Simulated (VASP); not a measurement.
**Tl: molecular dynamics**

What do the atoms of Tl do when heated? The start is a computed cell from the Materials Project.

Program: VASP 6.6.1. Level of theory: LDA; plane waves and PAW (Tl). Results are calculated unless marked as measured.

Most raw output is cut from this account.

### 1. The structure

Symmetry: P6_3/mmc, No. 194, hexagonal system. The conventional cell has a = 3.509 Å, b = 3.509 Å, c = 11.266 Å, α = 90.00°, β = 90.00°, γ = 120.00°. Nearest to Tl lie 12 Tl at 3.47 to 3.51 Å. Tl has 12 Tl at 3.47 to 3.51 Å nearest.

### 2. Relax the host

The later steps need the crystal at this functional's own lattice; a raised cutoff keeps the stress reliable while the cell changes.

INCAR

```
SYSTEM = Tl
PREC = Accurate
ENCUT = 350
EDIFF = 1E-06
NELM = 120
ISMEAR = 1
SIGMA = 0.15
LREAL = .FALSE.
ALGO = Normal
GGA = CA
NBANDS = 12
LORBIT = 11
LWAVE = .FALSE.
LCHARG = .FALSE.
KPAR = 4
LASPH = .TRUE.
IBRION = 2
NSW = 40
ISIF = 3
EDIFFG = -0.02
POTIM = 0.4
```

POSCAR

```
Tl
1.0
    3.5086375776      0.0000000000      0.0000000000
   -1.7543187888      3.0385692748      0.0000000000
    0.0000000000      0.0000000000     11.2656046300
Tl
4
Direct
    0.6666666667      0.3333333333      0.7500000000
    0.0000000000      0.0000000000      0.5000000000
    0.3333333333      0.6666666667      0.2500000000
    0.0000000000      0.0000000000      0.0000000000
```

KPOINTS

```
Automatic mesh
0
Gamma
8 8 2
0 0 0
```

Potentials, in the order of the species: Tl (LDA family, release 64).

Launch:

```
> mpirun -np 4 vasp_std
```

Elapsed: 42 s, on 4 MPI ranks of AMD EPYC 7R43, shared host; peak memory 0.6 GiB.

The k-mesh is coarse for a metal. After so large a change of volume the plane waves of the start cell no longer fit, so the final stress carries a basis-set error. The data set Tl keeps the semicore shell frozen, which is cheaper and a little less accurate. The run keeps the 24 symmetry operations of its start, so it cannot find a distortion of lower symmetry.

The steps of the relaxation:

```
step  energy less that of the first step (eV)  largest force (eV/Å)  pressure (GPa)  volume (Å³)
   1                                   0.0000                0.0000           -3.13       120.11
   2                                  -0.1163                0.0000           -0.98       112.12
   3                                  -0.1282                0.0000            0.10       109.18
   4                                  -0.1283                0.0000            0.22       108.89
   5                                  -0.1410                0.0000            0.17       108.95
   6                                  -0.1776                0.0000            0.16       109.06
   7                                  -0.1825                0.0000            0.56       108.97
   8                                  -0.1937                0.0000            0.24       109.07
   9                                  -0.1943                0.0000            0.28       109.06
  10                                  -0.1941                0.0000           -0.31       110.56
  11                                  -0.1949                0.0000            0.00       109.76
```

```
conventional cell, symmetrised  before   after  change
                         a (Å)   3.509   3.278  -6.6 %
                         b (Å)   3.509   3.278  -6.6 %
                         c (Å)  11.266  11.793  +4.7 %
              volume (Å³/atom)   30.03   27.44  -8.6 %
```

The relaxed structure:

```cif
data_structure
_symmetry_space_group_name_H-M 'P 1'
_symmetry_Int_Tables_number 1
_cell_length_a 3.2783
_cell_length_b 3.2783
_cell_length_c 11.7927
_cell_angle_alpha 90.000
_cell_angle_beta 90.000
_cell_angle_gamma 120.000
_cell_volume 109.76
loop_
_atom_site_label
_atom_site_type_symbol
_atom_site_fract_x
_atom_site_fract_y
_atom_site_fract_z
_atom_site_occupancy
Tl1 Tl 0.66667 0.33333 0.75000 1
Tl2 Tl 0.00000 0.00000 0.50000 1
Tl3 Tl 0.33333 0.66667 0.25000 1
Tl4 Tl 0.00000 0.00000 0.00000 1
```

This step gave:

| Item | Value |
| --- | --- |
| electronic cycles | 65 |
| electrons | 12 |
| free energy (TOTEN) | -11.70 eV |
| energy at zero smearing | -11.70 eV |
| Fermi energy | 4.665 eV |
| metallic | yes |

The run ended after 11 ionic steps, 0.195 eV below its first step, once forces and stress met EDIFFG = -0.02.

### 3. Relax the host again, on a new basis

The volume changed by more than 5 %, so the plane waves of the start no longer fit; a second relaxation removes that error.

Edit INCAR of step 2 so:

```diff
@@ -17,3 +17,3 @@
 IBRION = 2
-NSW = 40
+NSW = 30
 ISIF = 3
```

POSCAR

```
Tl
1.0
    3.2782555593      0.0000000000      0.0000000000
   -1.6391277796      2.8390525943      0.0000000000
    0.0000000000      0.0000000000     11.7927473791
Tl
4
Direct
    0.6666666667      0.3333333333      0.7500000000
    0.0000000000      0.0000000000      0.5000000000
    0.3333333333      0.6666666667      0.2500000000
    0.0000000000      0.0000000000      0.0000000000
```

KPOINTS is that of step 2.

Launch:

```
> mpirun -np 4 vasp_std
```

Elapsed: 5 s, on 4 MPI ranks; peak memory 0.47 GiB.

Little changed from the start: no atom moved by 0.005 Å and no cell edge by 0.1 %.

This step gave:

| Item | Value |
| --- | --- |
| electronic cycles | 11 |

The start already met the threshold, so nothing moved.

### 4. Molecular dynamics

System of this step: Tl. The structure is hexagonal, space group P6_3/mmc (No. 194). The conventional cell has a = 3.278 Å, b = 3.278 Å, c = 11.793 Å, α = 90.00°, β = 90.00°, γ = 120.00°. Nearest to Tl lie 12 Tl at 3.28 to 3.50 Å. Tl has 12 Tl at 3.28 to 3.50 Å nearest.

Few k-points, a looser threshold and, at fixed cell, a modest cutoff make many steps affordable, at some cost in the accuracy of forces and more in that of pressure. The electronic smearing is set to the highest ionic temperature of the stage, and to no less than 300 K.

INCAR

```
SYSTEM = Tl
PREC = Normal
ENCUT = 220
EDIFF = 1E-04
NELM = 120
ISMEAR = -1
SIGMA = 0.0603
LREAL = Auto
ALGO = VeryFast
GGA = CA
NBANDS = 80
LWAVE = .FALSE.
LCHARG = .FALSE.
KPAR = 4
LASPH = .TRUE.
IBRION = 0
NSW = 120
POTIM = 2
TEBEG = 700
TEEND = 700
ISYM = 0
ISIF = 2
NELMIN = 4
MAXMIX = 40
NBLOCK = 1
RANDOM_SEED = 769862 0 0
NWRITE = 1
MDALGO = 1
ANDERSEN_PROB = 0.1
```

POSCAR

```
Tl
1.0
    9.8347666779      0.0000000000      0.0000000000
   -4.9173833388      8.5171577829      0.0000000000
    0.0000000000      0.0000000000     11.7927473791
Tl
36
Direct
    0.2222222222      0.1111111111      0.7500000000
    0.2222222222      0.4444444444      0.7500000000
    0.2222222222      0.7777777778      0.7500000000
    0.5555555556      0.1111111111      0.7500000000
    0.5555555556      0.4444444444      0.7500000000
    0.5555555556      0.7777777778      0.7500000000
    0.8888888889      0.1111111111      0.7500000000
    0.8888888889      0.4444444444      0.7500000000
    0.8888888889      0.7777777778      0.7500000000
    0.0000000000      0.0000000000      0.5000000000
    0.0000000000      0.3333333333      0.5000000000
    0.0000000000      0.6666666667      0.5000000000
    0.3333333333      0.0000000000      0.5000000000
    0.3333333333      0.3333333333      0.5000000000
    0.3333333333      0.6666666667      0.5000000000
    0.6666666667      0.0000000000      0.5000000000
    0.6666666667      0.3333333333      0.5000000000
    0.6666666667      0.6666666667      0.5000000000
    0.1111111111      0.2222222222      0.2500000000
    0.1111111111      0.5555555556      0.2500000000
    0.1111111111      0.8888888889      0.2500000000
    0.4444444444      0.2222222222      0.2500000000
    0.4444444444      0.5555555556      0.2500000000
    0.4444444444      0.8888888889      0.2500000000
    0.7777777778      0.2222222222      0.2500000000
    0.7777777778      0.5555555556      0.2500000000
    0.7777777778      0.8888888889      0.2500000000
    0.0000000000      0.0000000000      0.0000000000
    0.0000000000      0.3333333333      0.0000000000
    0.0000000000      0.6666666667      0.0000000000
    0.3333333333      0.0000000000      0.0000000000
    0.3333333333      0.3333333333      0.0000000000
    0.3333333333      0.6666666667      0.0000000000
    0.6666666667      0.0000000000      0.0000000000
    0.6666666667      0.3333333333      0.0000000000
    0.6666666667      0.6666666667      0.0000000000
```

KPOINTS

```
Automatic mesh
0
Gamma
2 2 2
0 0 0
```

Launch:

```
> mpirun -np 4 vasp_std
```

Run time: 27 min. Hardware: 4 MPI ranks; peak memory 1.8 GiB.

The trajectory, sampled:

```
time (fs)  T (K)  potential (meV/atom)
      2.0    700                   0.0
     18.0    667                   0.8
     34.0    658                   3.4
     50.0    658                   7.5
     66.0    583                  12.5
     82.0    646                  15.2
     98.0    684                  16.9
    114.0    720                  20.1
    128.0    569                  20.6
    144.0    769                  21.5
    160.0    827                  24.9
    176.0    579                  28.9
    192.0    722                  31.0
    208.0    650                  32.7
    224.0    734                  33.1
    240.0    650                  34.4
```

Mean square displacement at the end: Tl 0.047 Å².

Positions (Å) and forces (eV/Å) at 240.0 fs:

```xyz
36
Lattice="9.835 0.000 0.000 -4.917 8.517 0.000 0.000 0.000 11.793" Properties=species:S:1:pos:R:3:forces:R:3 pbc="T T T"
Tl    1.536    0.791    8.787   -0.115    0.206   -0.062
Tl    0.042    3.769    8.748    0.145    0.034    0.303
Tl   -1.795    6.542    8.759    0.185   -0.003    0.307
Tl    4.803    0.963    8.829    0.043   -0.214    0.119
Tl    3.211    3.717    8.695    0.185    0.027    0.366
Tl    1.529    6.569    8.719    0.120    0.347    0.106
Tl    8.055    1.217    8.836    0.269   -1.061    0.199
Tl    6.595    3.701    8.810   -0.453    0.647    0.012
Tl    4.867    6.486    8.745   -0.278    0.033    0.081
Tl   -4.764    8.485    5.832   -0.062    0.085    0.305
Tl   -1.343    2.749    6.013   -0.168    0.012   -0.240
Tl   -3.237    5.617    5.858   -0.231   -0.093    0.043
Tl   -1.490    8.478    6.012   -0.053    0.101   -0.190
Tl    1.844    3.034    5.930   -0.694   -0.591   -0.258
Tl   -0.086    5.652    5.920    0.159    0.192   -0.137
Tl    6.662    0.110    5.831   -0.067   -0.158    0.085
Tl    4.812    2.944    5.851    0.785   -0.148    0.360
Tl    3.185    5.734    5.831    0.164    0.585   -0.046
Tl   -0.020    2.042    2.852    0.096    0.151   -0.092
Tl   -1.688    4.844    3.106    0.040    0.097    0.016
Tl   -3.563    7.765    3.088    1.043   -0.024   -0.150
Tl    3.502    2.024    3.094   -0.507   -0.583   -0.286
Tl    1.738    4.837    2.812   -0.086   -0.348    0.230
Tl    0.074    7.506    2.870   -0.187    0.299    0.058
Tl    6.654    1.976    3.257    0.167   -0.236   -0.271
Tl    4.934    4.691    3.065    0.195    0.217   -0.190
Tl    3.411    7.458    2.860   -0.618    0.344   -0.132
Tl   -4.727    8.494   11.664   -0.642    0.120   -0.028
Tl    8.129    2.878   11.736   -0.362   -0.716    0.054
Tl    6.505    5.708    0.342   -0.033   -0.010   -0.151
Tl    3.256    0.034    0.110    0.332   -0.151    0.061
Tl    1.715    2.843   11.773    0.046   -0.376   -0.082
Tl   -0.067    5.275    0.223   -0.109    0.860   -0.256
Tl    1.493    8.294   11.687    0.107    0.274   -0.005
Tl    4.846    2.913   11.756    0.269   -0.051   -0.031
Tl    3.145    5.686   11.657    0.338    0.140   -0.115
```

Numbers from this step:

* electronic cycles: 495
* electrons: 108
* mean temperature over the second half: 671.6 K
* mean potential energy over the second half: -2.905 eV/atom

Second half of the stage. The pair distribution g(r), Tl-Tl by r; read off at these points:

```
r (Å)  pair distribution g(r), Tl-Tl
 0.04                              0
 0.21                              0
 0.39                              0
 0.56                              0
 0.64                              0
 0.81                              0
 0.99                              0
 1.16                              0
 1.33                              0
 1.50                              0
 1.67                              0
 1.84                              0
 1.93                              0
 2.10                              0
 2.27                              0
 2.44                              0
 2.61                              0
 2.79                              0
 2.96                            0.2
 3.04                          0.851
 3.21                           4.24
 3.39                           4.36
 3.56                           3.07
 3.73                           0.74
 3.90                          0.121
 4.07                          0.051
 4.16                           0.03
 4.33                           0.03
 4.50                          0.277
 4.67                           1.15
 4.84                           1.40
 5.01                          0.428
 5.19                          0.116
 5.36                          0.179
 5.44                          0.561
 5.61                           1.90
 5.79                           2.93
 5.96                           1.82
```

Beyond half the shortest lattice vector, 4.9 Å, g(r) counts periodic images.

From every step, with the plain mean of all displacements taken off; figures from the saved frames alone differ a little. Mean square displacement, Tl against time:

```
time (fs)  mean square displacement, Tl (Å²)
        5                             1.5e-4
       10                             5.0e-4
       15                              0.001
       20                             0.0017
       25                            0.00265
       30                             0.0037
       35                            0.00495
       40                             0.0063
       45                             0.0077
       50                             0.0094
       55                             0.0112
       60                             0.0129
       65                             0.0143
       70                             0.0157
       75                             0.0171
       80                             0.0186
       85                             0.0200
       90                             0.0211
       95                             0.0222
      100                             0.0232
      105                             0.0249
      110                             0.0267
      115                             0.0283
      120                              0.029
      125                             0.0294
      130                             0.0297
      135                             0.0299
      140                             0.0306
      145                             0.0312
      150                              0.032
      155                             0.0331
      160                             0.0346
      165                             0.0358
      170                             0.0368
      175                             0.0381
      180                             0.0394
      185                             0.0403
      190                             0.0405
      195                             0.0410
      200                             0.0419
      205                             0.0429
      210                             0.0436
      215                             0.0442
      220                             0.0451
      225                             0.0457
      230                             0.0464
      235                             0.0471
```

### 5. Summary of results

* stage 1 (andersen, 700 to 700 K): mean temperature over the second half 672 K

**Reading.** Over the second half of the last stage the temperature averages 672 K, against a target of 700 K at its end. The stage lasts 238 fs, and over its second half the mean square displacements average 0.038 Å² for Tl. The run is short and the cell small, so averages carry sampling noise and a crystal can overheat past its melting point. Pair distances beyond half the cell's width count periodic images.

[Lines on the potential files, build, host, timing and source positions are cut from VASP's logs without a mark.]

[Logs are printed without paths, hosts, clocks, repeated set-up lines and the standing remarks that a program may print on its own settings, such as how far it seeks lower states.]

[Hosts, paths, dates, database ids (printed as entryN), source tags and the programs' standing remarks are cut or masked in the printed files.]

[Runs that stopped without an error message from VASP are left out.]
